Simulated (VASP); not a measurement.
# MoS2: band edges, masses and strain, part 5 of 10

Wanted: where the band edges of MoS2 lie, how heavy the carriers are and how strain moves the gap. The start is a cell from a database of measured crystal structures.

VASP 6.6.1, plane waves and PAW; the level of theory is named at each step.

So far, least gap on mesh and path (eV): step 3 (bands on a dense mesh, PBEsol) 0.884; step 5 (bands with spin-orbit coupling, PBEsol, spin-orbit coupling) 0.854; step 8 (bands on the mesh of the strain series, PBEsol) 0.883.

## 9. Strained cell, atoms relaxed, strain hydrostatic -0.5 %

Level of this step: PBEsol; plane waves and PAW (Mo_sv, S) (VASP).

Strain can move atoms inside the cell where symmetry leaves them free, so a relaxation comes before the gap is read.

Input file INCAR:

```
SYSTEM = MoS2
PREC = Accurate
ENCUT = 400
EDIFF = 1E-06
NELM = 100
ISMEAR = 0
SIGMA = 0.02
LREAL = .FALSE.
ALGO = Normal
GGA = PS
NBANDS = 19
LASPH = .TRUE.
LORBIT = 11
LWAVE = .FALSE.
LCHARG = .FALSE.
KPAR = 4
IBRION = 2
NSW = 30
ISIF = 2
EDIFFG = -0.003
```

Input file POSCAR:

```
MoS2
1.0
    1.5720999403      0.9076523240      6.1192500000
   -1.5720999403      0.9076523240      6.1192500000
    0.0000000000     -1.8153046481      6.1192500000
Mo S
1 2
Direct
    0.0000969778      0.0000969778      0.0000969778
    0.2493547625      0.2493547625      0.2493547625
    0.4175482597      0.4175482597      0.4175482597
```

Input file KPOINTS:

```
Automatic mesh
0
Gamma
10 10 10
0 0 0
```

Potentials, in the order of the species: Mo_sv and S (PBE family, release 64).

The run is started by

```console
$ mpirun -np 4 vasp_std
```

The program printed:

```text
[... set-up lines as in an earlier step ...]
 entering main loop
       N       E                     dE             d eps       ncg     rms          rms(c)
DAV:   1     0.145098063392E+03    0.14510E+03   -0.11865E+04  4632   0.106E+03
DAV:   2    -0.193676271219E+02   -0.16447E+03   -0.16067E+03  5551   0.289E+02
DAV:   3    -0.248152747196E+02   -0.54476E+01   -0.54052E+01  5324   0.495E+01
DAV:   4    -0.248718207022E+02   -0.56546E-01   -0.56518E-01  5593   0.542E+00
DAV:   5    -0.248725909024E+02   -0.77020E-03   -0.77015E-03  5315   0.598E-01    0.265E+01
DAV:   6    -0.237832761700E+02    0.10893E+01   -0.96159E+00  4698   0.199E+01    0.904E+00
DAV:   7    -0.235534360895E+02    0.22984E+00   -0.35319E+00  4543   0.112E+01    0.610E+00
DAV:   8    -0.234434139687E+02    0.11002E+00   -0.53826E-01  4976   0.470E+00    0.181E+00
DAV:   9    -0.234437753502E+02   -0.36138E-03   -0.24006E-02  5470   0.949E-01    0.650E-01
DAV:  10    -0.234424520893E+02    0.13233E-02   -0.98757E-03  4973   0.696E-01    0.131E-01
DAV:  11    -0.234424414192E+02    0.10670E-04   -0.53687E-04  5038   0.169E-01    0.456E-02
DAV:  12    -0.234424261641E+02    0.15255E-04   -0.64104E-05  5035   0.512E-02    0.187E-02
DAV:  13    -0.234424348761E+02   -0.87120E-05   -0.14696E-05  4899   0.220E-02    0.718E-03
DAV:  14    -0.234424349210E+02   -0.44897E-07   -0.83948E-07  3230   0.586E-03
   1 F= -.23442435E+02 E0= -.23442435E+02  d E =-.234424E+02
 curvature:   0.00 expect dE= 0.000E+00 dE for cont linesearch  0.000E+00
 trial: gam= 0.00000 g(F)=  0.618E-02 g(S)=  0.000E+00 ort = 0.000E+00 (trialstep = 0.100E+01)
 search vector abs. value=  0.618E-02
 bond charge predicted
       N       E                     dE             d eps       ncg     rms          rms(c)
DAV:   1    -0.234446255129E+02   -0.21906E-02   -0.30321E-01  4414   0.260E+00    0.545E-01
DAV:   2    -0.234456491583E+02   -0.10236E-02   -0.13705E-02  5220   0.657E-01    0.295E-01
DAV:   3    -0.234456244095E+02    0.24749E-04   -0.29784E-04  5273   0.117E-01    0.152E-01
DAV:   4    -0.234456223595E+02    0.20500E-05   -0.21484E-04  5023   0.826E-02    0.495E-02
DAV:   5    -0.234456094594E+02    0.12900E-04   -0.69240E-05  4894   0.492E-02    0.916E-03
DAV:   6    -0.234456086900E+02    0.76934E-06   -0.37489E-06  4934   0.121E-02
   2 F= -.23445609E+02 E0= -.23445609E+02  d E =-.317377E-02
 trial-energy change:   -0.003174  1 .order   -0.003194   -0.006184   -0.000204
 step:   1.0348(harm=  1.0341)  dis= 0.01263  next Energy=   -23.445612 (dE=-0.318E-02)
 bond charge predicted
       N       E                     dE             d eps       ncg     rms          rms(c)
DAV:   1    -0.234456109435E+02   -0.14841E-05   -0.37277E-04  4504   0.909E-02    0.198E-02
DAV:   2    -0.234456122224E+02   -0.12789E-05   -0.18097E-05  5265   0.235E-02    0.951E-03
DAV:   3    -0.234456121730E+02    0.49374E-07   -0.30221E-07  2852   0.388E-03
   3 F= -.23445612E+02 E0= -.23445612E+02  d E =-.317725E-02
 curvature:  -0.52 expect dE=-0.195E-06 dE for cont linesearch -0.217E-09
 trial: gam= 0.00032 g(F)=  0.378E-06 g(S)=  0.000E+00 ort =-0.161E-05 (trialstep = 0.101E+01)
 search vector abs. value=  0.378E-06
 reached required accuracy - stopping structural energy minimisation
```

Wall time 49 s (4 MPI ranks of Intel Xeon 6975P-C (Granite Rapids), shared host); peak memory 1.2 GiB; 3.2 min of CPU time.

From OUTCAR (step 9):

```text
   ENCUT  =  400.0 eV  29.40 Ry    5.42 a.u.  10.41 10.41 10.41*2*pi/ulx,y,z

   NELECT =      26.0000    total number of electrons

 E-fermi :   8.0343

 k-point     1 :       0.0000    0.0000    0.0000
  band No.  band energies     occupation
    ...
      9       4.3825      2.00000
     10       5.5135      2.00000
     11       5.5135      2.00000
     12       6.4435      2.00000
     13       6.5257      2.00000
     14       9.8252      0.00000
     15       9.8252      0.00000
     16      10.2347      0.00000
     17      10.2347      0.00000
     18      13.2881      0.00000
    ...

  Total       -0.0431465     -0.0431465      0.1144831      0.0000000     -0.0000000      0.0000000
  in kB       -1.3194927     -1.3194927      3.5010877      0.0000000     -0.0000000      0.0000000
  external PRESSURE =       0.2873674 kB  Pullay stress =       0.0000000 kB

 POSITION                                       TOTAL-FORCE (eV/Angst)
 -----------------------------------------------------------------------------------
      0.00000     -0.00000      0.00179         0.000000      0.000000     -0.002284
      0.00000     -0.00000      4.56495         0.000000     -0.000000      0.001207
      0.00000     -0.00000      7.67788         0.000000     -0.000000      0.001078
 -----------------------------------------------------------------------------------
    total drift:                                0.000000      0.000000      0.000089

  FREE ENERGIE OF THE ION-ELECTRON SYSTEM (eV)
  ---------------------------------------------------
  free  energy   TOTEN  =       -23.4456121730 eV

  energy  without entropy=      -23.4456121730  energy(sigma->0) =      -23.44561217

[... 4 parts as in an earlier step ...]

[... 13 further parts left out ...]
```

The steps of the relaxation:

```tsv
step	energy less that of the first step (eV)	largest force (eV/Å)
1	0.0000	0.2533
2	-0.0032	0.0095
3	-0.0032	0.0023
```

The atoms that moved most (Å):

```tsv
atom	dx	dy	dz	length
S2	0.000	0.000	-0.013	0.013
S3	0.000	0.000	0.013	0.013
```

Final coordinates:

```xyz
3
Lattice="1.5721 0.9077 6.1193 -1.5721 0.9077 6.1193 0.0000 -1.8153 6.1193" Properties=species:S:1:pos:R:3 pbc="T T T"
Mo    0.0000    0.0000    0.0018
S     0.0000    0.0000    4.5649
S     0.0000    0.0000    7.6779
```

This step gave:

```yaml
scf_cycles: 23
bands: 19
free_energy_toten: -23.45 eV
fermi_energy: 8.034 eV
pressure: 0.02874 GPa
conduction_bottom_at_k: -0.2, 0.2, 0
least_direct_gap_at_k: -0.3, 0.3, 0
gap_on_the_k_mesh: 0.8921 eV
least_direct_gap_on_the_k_mesh: 2.017 eV
```

The relaxation ends 1.1 meV an atom lower, with a largest force of 0.0023 eV/Å.

## 10. Bands of the strained cell, strain hydrostatic -0.5 %

The gap is read at the strained, relaxed geometry.

Changes to INCAR since step 9:

```diff
@@ -10,3 +10,3 @@
 GGA = PS
-NBANDS = 19
+NBANDS = 26
 LASPH = .TRUE.
@@ -16,5 +16,2 @@
 KPAR = 4
-IBRION = 2
-NSW = 30
 ISIF = 2
-EDIFFG = -0.003
```

Input file POSCAR:

```
MoS2
1.0
    1.5720999403      0.9076523240      6.1192500000
   -1.5720999403      0.9076523240      6.1192500000
    0.0000000000     -1.8153046481      6.1192500000
Mo S
1 2
Direct
    0.0000975334      0.0000975334      0.0000975334
    0.2486660290      0.2486660290      0.2486660290
    0.4182364376      0.4182364376      0.4182364376
```

KPOINTS is that of step 9.

Input file KPOINTS_OPT:

```
Line mode
16
Line-mode
Reciprocal
  0.00000000   0.00000000   0.00000000 GAMMA
  0.50000000   0.00000000   0.00000000 L

  0.50000000   0.00000000   0.00000000 L
  0.50000000   0.18133401  -0.18133401 B1

  0.81866599   0.50000000   0.18133401 B
  0.50000000   0.50000000   0.50000000 Z

  0.50000000   0.50000000   0.50000000 Z
  0.00000000   0.00000000   0.00000000 GAMMA

  0.00000000   0.00000000   0.00000000 GAMMA
  0.34066700   0.00000000  -0.34066700 X

  0.65933300   0.34066700   0.00000000 Q
  0.50000000   0.50000000   0.00000000 F

  0.50000000   0.50000000   0.00000000 F
  0.65933300   0.65933300   0.18133401 P1

  0.65933300   0.65933300   0.18133401 P1
  0.50000000   0.50000000   0.50000000 Z

  0.50000000   0.00000000   0.00000000 L
  0.81866599   0.34066700   0.34066700 P
```

The run is started by

```console
$ mpirun -np 4 vasp_std
```

The program printed:

```text
[... set-up lines as in an earlier step ...]
 entering main loop
       N       E                     dE             d eps       ncg     rms          rms(c)
DAV:   1     0.147192269383E+03    0.14719E+03   -0.11260E+04  6144   0.778E+02
DAV:   2    -0.195594437250E+02   -0.16675E+03   -0.16062E+03  7318   0.237E+02
DAV:   3    -0.248415108714E+02   -0.52821E+01   -0.52450E+01  7346   0.398E+01
DAV:   4    -0.248845602875E+02   -0.43049E-01   -0.43031E-01  7322   0.396E+00
DAV:   5    -0.248851032090E+02   -0.54292E-03   -0.54288E-03  7506   0.437E-01    0.260E+01
DAV:   6    -0.238042010278E+02    0.10809E+01   -0.73037E+00  6298   0.146E+01    0.887E+00
DAV:   7    -0.235678744907E+02    0.23633E+00   -0.28378E+00  6138   0.830E+00    0.623E+00
DAV:   8    -0.234475504301E+02    0.12032E+00   -0.49342E-01  6612   0.356E+00    0.152E+00
DAV:   9    -0.234460105504E+02    0.15399E-02   -0.16593E-02  7400   0.675E-01    0.552E-01
DAV:  10    -0.234455819079E+02    0.42864E-03   -0.15083E-03  6824   0.255E-01    0.158E-01
DAV:  11    -0.234456231711E+02   -0.41263E-04   -0.24919E-04  7026   0.779E-02    0.683E-02
DAV:  12    -0.234456068387E+02    0.16332E-04   -0.42910E-05  6568   0.318E-02    0.314E-02
DAV:  13    -0.234456120623E+02   -0.52236E-05   -0.59861E-06  6520   0.122E-02    0.661E-03
DAV:  14    -0.234456120786E+02   -0.16310E-07   -0.56731E-07  5450   0.385E-03
   1 F= -.23445612E+02 E0= -.23445612E+02  d E =-.540131E-18
 Start KPOINTS_OPT (optional k-point list driver)
k-point batch [1-116\144]
       N       E                     dE             ncg
DAV:   1    -0.792921894229E+04   -0.81428E+05     6168
DAV:   2    -0.271599213756E+05   -0.19231E+05     7344
DAV:   3    -0.277278181044E+05   -0.56790E+03     7346
DAV:   4    -0.277324055385E+05   -0.45874E+01     7130
DAV:   5    -0.277324622589E+05   -0.56720E-01     7350
DAV:   6    -0.277324632510E+05   -0.99210E-03     7282
DAV:   7    -0.277324632721E+05   -0.21134E-04     7306
DAV:   8    -0.277324632726E+05   -0.46259E-06     5142
k-point batch [117-144\144]
       N       E                     dE             ncg
DAV:   1     0.530859606561E+05   -0.21253E+05     1504
DAV:   2     0.484904211504E+05   -0.45955E+04     1766
DAV:   3     0.483569885544E+05   -0.13343E+03     1810
DAV:   4     0.483559238647E+05   -0.10647E+01     1786
DAV:   5     0.483559106359E+05   -0.13229E-01     1810
DAV:   6     0.483559104026E+05   -0.23333E-03     1802
DAV:   7     0.483559103976E+05   -0.49768E-05     1770
DAV:   8     0.483559103975E+05   -0.10834E-06     1354
```

The job ended after 55 s (4 MPI ranks; peak memory 1.4 GiB; 3.6 min of CPU time).

Parts of OUTCAR (step 10):

```text
   NELECT =      26.0000    total number of electrons

 E-fermi :   7.8455

 k-point     1 :       0.0000    0.0000    0.0000
  band No.  band energies     occupation
    ...
      9       4.3824      2.00000
     10       5.5133      2.00000
     11       5.5133      2.00000
     12       6.4435      2.00000
     13       6.5255      2.00000
     14       9.8251      0.00000
     15       9.8251      0.00000
     16      10.2347      0.00000
     17      10.2347      0.00000
     18      13.2879      0.00000
    ...

  Total       -0.0428675     -0.0428675      0.1156463      0.0000000     -0.0000000      0.0000000
  in kB       -1.3109608     -1.3109608      3.5366583      0.0000000     -0.0000000      0.0000000
  external PRESSURE =       0.3049122 kB  Pullay stress =       0.0000000 kB

 POSITION                                       TOTAL-FORCE (eV/Angst)
 -----------------------------------------------------------------------------------
      0.00000     -0.00000      0.00179         0.000000      0.000000     -0.002292
      0.00000     -0.00000      4.56495         0.000000     -0.000000      0.001022
      0.00000     -0.00000      7.67788         0.000000     -0.000000      0.001270
 -----------------------------------------------------------------------------------
    total drift:                                0.000000      0.000000      0.000105

  FREE ENERGIE OF THE ION-ELECTRON SYSTEM (eV)
  ---------------------------------------------------
  free  energy   TOTEN  =       -23.4456120786 eV

  energy  without entropy=      -23.4456120786  energy(sigma->0) =      -23.44561208

[... 8 parts as in an earlier step ...]

[... 9 further parts left out ...]
```

Numbers from this step:

* SCF cycles: 14
* bands: 26
* Fermi energy: 7.846 eV
* pressure: 0.03049 GPa
* least gap on mesh and path: 0.8595 eV
* least direct gap on mesh and path: 1.794 eV
* conduction bottom at k: 0.1817, 0, -0.1817
* least direct gap at k: 0.5, 0.1692, -0.1692

The electronic bands at the labelled points (eV, zero at the valence-band top; v1 is the highest filled band, c1 the lowest empty one):

```tsv
point	v4	v3	v2	v1	c1	c2	c3	c4
Γ	-2.22	-2.22	-1.29	-1.21	2.09	2.09	2.50	2.50
0.53 of the way	-3.35	-2.35	-1.76	-1.63	1.21	1.79	2.77	3.14
L	-3.99	-2.38	-1.54	-1.50	1.69	2.07	3.49	3.51
0.47 of the way	-3.85	-3.00	-2.55	-1.09	1.50	2.31	2.67	4.02
B1	-4.39	-3.82	-2.84	-0.75	1.10	2.23	3.06	4.32
jump to B	-4.39	-3.82	-2.84	-0.75	1.10	2.23	3.06	4.32
0.47 of the way	-4.19	-2.78	-1.94	-1.57	1.50	1.89	2.22	3.69
Z	-3.37	-2.19	-2.19	0.00	2.20	2.20	2.35	2.35
0.47 of the way	-2.79	-2.20	-2.20	-0.25	2.14	2.14	2.43	2.43
Γ	-2.22	-2.22	-1.29	-1.21	2.09	2.09	2.50	2.50
0.47 of the way	-3.69	-2.65	-1.54	-1.46	0.91	1.82	2.27	3.61
X	-4.39	-3.73	-2.90	-0.73	1.07	2.24	3.04	4.34
jump to Q	-4.39	-3.73	-2.90	-0.73	1.07	2.24	3.04	4.34
0.47 of the way	-4.06	-3.36	-2.79	-0.98	1.56	2.52	2.97	3.70
F	-3.90	-2.99	-1.75	-1.31	1.64	2.22	3.01	3.97
0.47 of the way	-3.91	-2.96	-1.74	-1.32	1.65	2.23	3.02	3.94
P1	-3.92	-2.86	-1.70	-1.34	1.65	2.25	3.06	3.85
0.47 of the way	-3.24	-2.48	-2.44	-1.46	1.65	2.07	2.19	3.32
Z	-3.37	-2.19	-2.19	0.00	2.20	2.20	2.35	2.35
jump to L	-3.99	-2.38	-1.54	-1.50	1.69	2.07	3.49	3.51
0.47 of the way	-3.97	-2.54	-1.58	-1.44	1.68	2.14	3.37	3.60
P	-3.92	-2.86	-1.70	-1.34	1.65	2.25	3.06	3.85
```

Of the projections kept (Mo, S), the largest for each band there; the rest of the weight can lie on other orbitals:

```tsv
point	v4	v3	v2	v1	c1	c2	c3	c4
Γ	Mo 0.62	Mo 0.62	Mo 0.84	S 0.92	S 0.51	S 0.51	S 0.62	S 0.62
L	Mo 0.57	S 0.72	S 0.82	Mo 0.71	Mo 0.96	Mo 0.91	Mo 0.61	Mo 0.63
B1	S 0.64	S 0.77	S 0.67	Mo 0.83	Mo 0.92	Mo 0.79	Mo 0.78	Mo 0.71
B	S 0.64	S 0.77	S 0.67	Mo 0.83	Mo 0.92	Mo 0.79	Mo 0.78	Mo 0.71
Z	Mo 0.71	Mo 0.63	Mo 0.63	Mo 0.70	S 0.53	S 0.53	S 0.61	S 0.61
Γ	Mo 0.62	Mo 0.62	Mo 0.84	S 0.92	S 0.51	S 0.51	S 0.62	S 0.62
```

For the least gap on mesh and path, step 8 gave 0.883 eV; this run, with strain hydrostatic -0.5 %, gives 0.860 eV.

## 11. Strained cell, atoms relaxed, strain hydrostatic 0.5 %

Changes to INCAR since step 10:

```diff
@@ -10,3 +10,3 @@
 GGA = PS
-NBANDS = 26
+NBANDS = 19
 LASPH = .TRUE.
@@ -16,2 +16,5 @@
 KPAR = 4
+IBRION = 2
+NSW = 30
 ISIF = 2
+EDIFFG = -0.003
```

Input file POSCAR:

```
MoS2
1.0
    1.5878999397      0.9167744580      6.1807500000
   -1.5878999397      0.9167744580      6.1807500000
    0.0000000000     -1.8335489159      6.1807500000
Mo S
1 2
Direct
    0.0000969778      0.0000969778      0.0000969778
    0.2493547625      0.2493547625      0.2493547625
    0.4175482597      0.4175482597      0.4175482597
```

KPOINTS is that of step 10.

The run is started by

```console
$ mpirun -np 4 vasp_std
```

The program printed:

```text
[... set-up lines as in an earlier step ...]
 entering main loop
       N       E                     dE             d eps       ncg     rms          rms(c)
DAV:   1     0.145402769772E+03    0.14540E+03   -0.11877E+04  4584   0.106E+03
DAV:   2    -0.192075412493E+02   -0.16461E+03   -0.16066E+03  5518   0.287E+02
DAV:   3    -0.248668768829E+02   -0.56593E+01   -0.56096E+01  5390   0.500E+01
DAV:   4    -0.249284128943E+02   -0.61536E-01   -0.61501E-01  5479   0.552E+00
[...]
DAV:  12    -0.234356922306E+02    0.26154E-04   -0.10828E-04  5019   0.693E-02    0.320E-02
DAV:  13    -0.234357032817E+02   -0.11051E-04   -0.23244E-05  4821   0.284E-02    0.102E-02
DAV:  14    -0.234357033327E+02   -0.51051E-07   -0.15350E-06  3562   0.769E-03
   1 F= -.23435703E+02 E0= -.23435703E+02  d E =-.234357E+02
[...]
N       E                     dE             d eps       ncg     rms          rms(c)
DAV:   1    -0.234378529531E+02   -0.21497E-02   -0.27554E-01  4414   0.245E+00    0.530E-01
DAV:   2    -0.234387875919E+02   -0.93464E-03   -0.12285E-02  5191   0.618E-01    0.266E-01
DAV:   3    -0.234387665278E+02    0.21064E-04   -0.26067E-04  5271   0.108E-01    0.142E-01
DAV:   4    -0.234387684264E+02   -0.18986E-05   -0.19176E-04  5045   0.779E-02    0.512E-02
DAV:   5    -0.234387566005E+02    0.11826E-04   -0.66467E-05  4924   0.480E-02    0.858E-03
DAV:   6    -0.234387556290E+02    0.97152E-06   -0.34352E-06  4657   0.117E-02
   2 F= -.23438756E+02 E0= -.23438756E+02  d E =-.305230E-02
 trial-energy change:   -0.003052  1 .order   -0.003031   -0.005614   -0.000447
 step:   1.0842(harm=  1.0865)  dis= 0.01260  next Energy=   -23.438774 (dE=-0.307E-02)
[...]
N       E                     dE             d eps       ncg     rms          rms(c)
DAV:   1    -0.234387680236E+02   -0.11423E-04   -0.19715E-03  4474   0.208E-01    0.445E-02
DAV:   2    -0.234387754729E+02   -0.74494E-05   -0.91386E-05  5211   0.529E-02    0.219E-02
DAV:   3    -0.234387754426E+02    0.30335E-07   -0.16176E-06  3902   0.880E-03
   3 F= -.23438775E+02 E0= -.23438775E+02  d E =-.307211E-02
[...]
reached required accuracy - stopping structural energy minimisation
```

Run time: 46 s. Hardware: 4 MPI ranks; peak memory 1.2 GiB; 3 min of CPU time.

Parts of OUTCAR (step 11):

```text
  Total       -1.0004107     -1.0004107     -0.0362247      0.0000000     -0.0000000      0.0000000
  in kB      -29.6900436    -29.6900436     -1.0750707      0.0000000     -0.0000000      0.0000000
  external PRESSURE =     -20.1517193 kB  Pullay stress =       0.0000000 kB

 POSITION                                       TOTAL-FORCE (eV/Angst)
 -----------------------------------------------------------------------------------
      0.00000      0.00000      0.00182         0.000000      0.000000      0.001021
      0.00000      0.00000      4.63620         0.000000     -0.000000     -0.000122
      0.00000      0.00000      7.72965         0.000000     -0.000000     -0.000899
 -----------------------------------------------------------------------------------
    total drift:                                0.000000      0.000000      0.000027

  FREE ENERGIE OF THE ION-ELECTRON SYSTEM (eV)
  ---------------------------------------------------
  free  energy   TOTEN  =       -23.4387754426 eV

  energy  without entropy=      -23.4387754426  energy(sigma->0) =      -23.43877544

[... 2 parts as in an earlier step ...]

[... 2 further parts left out ...]
[key lines of the parts left out:]
E-fermi :   7.5758
```

The steps of the relaxation:

```tsv
step	energy less that of the first step (eV)	largest force (eV/Å)
1	0.0000	0.2415
2	-0.0031	0.0197
3	-0.0031	0.0010
```

The atoms that moved most (Å):

```tsv
atom	dx	dy	dz	length
S3	0.000	0.000	-0.013	0.013
S2	0.000	0.000	0.013	0.013
```

Final coordinates:

```xyz
3
Lattice="1.5879 0.9168 6.1807 -1.5879 0.9168 6.1807 0.0000 -1.8335 6.1807" Properties=species:S:1:pos:R:3 pbc="T T T"
Mo    0.0000    0.0000    0.0018
S     0.0000    0.0000    4.6362
S     0.0000    0.0000    7.7297
```

The relaxation ends 1.0 meV an atom lower, with a largest force of 0.0010 eV/Å.

(Part 5 of 10 ends here.)

[Lines on the potential files, build, host, timing and source positions are cut from VASP's logs without a mark.]

[Logs are printed without paths, hosts, clocks, repeated set-up lines and the standing remarks that a program may print on its own settings, such as how far it seeks lower states.]

[Hosts, paths, dates, database ids (printed as entryN), source tags and the programs' standing remarks are cut or masked in the printed files.]

[In band tables of VASP the shares of atoms and orbitals are scaled to a sum of 1 inside the atoms' spheres.]
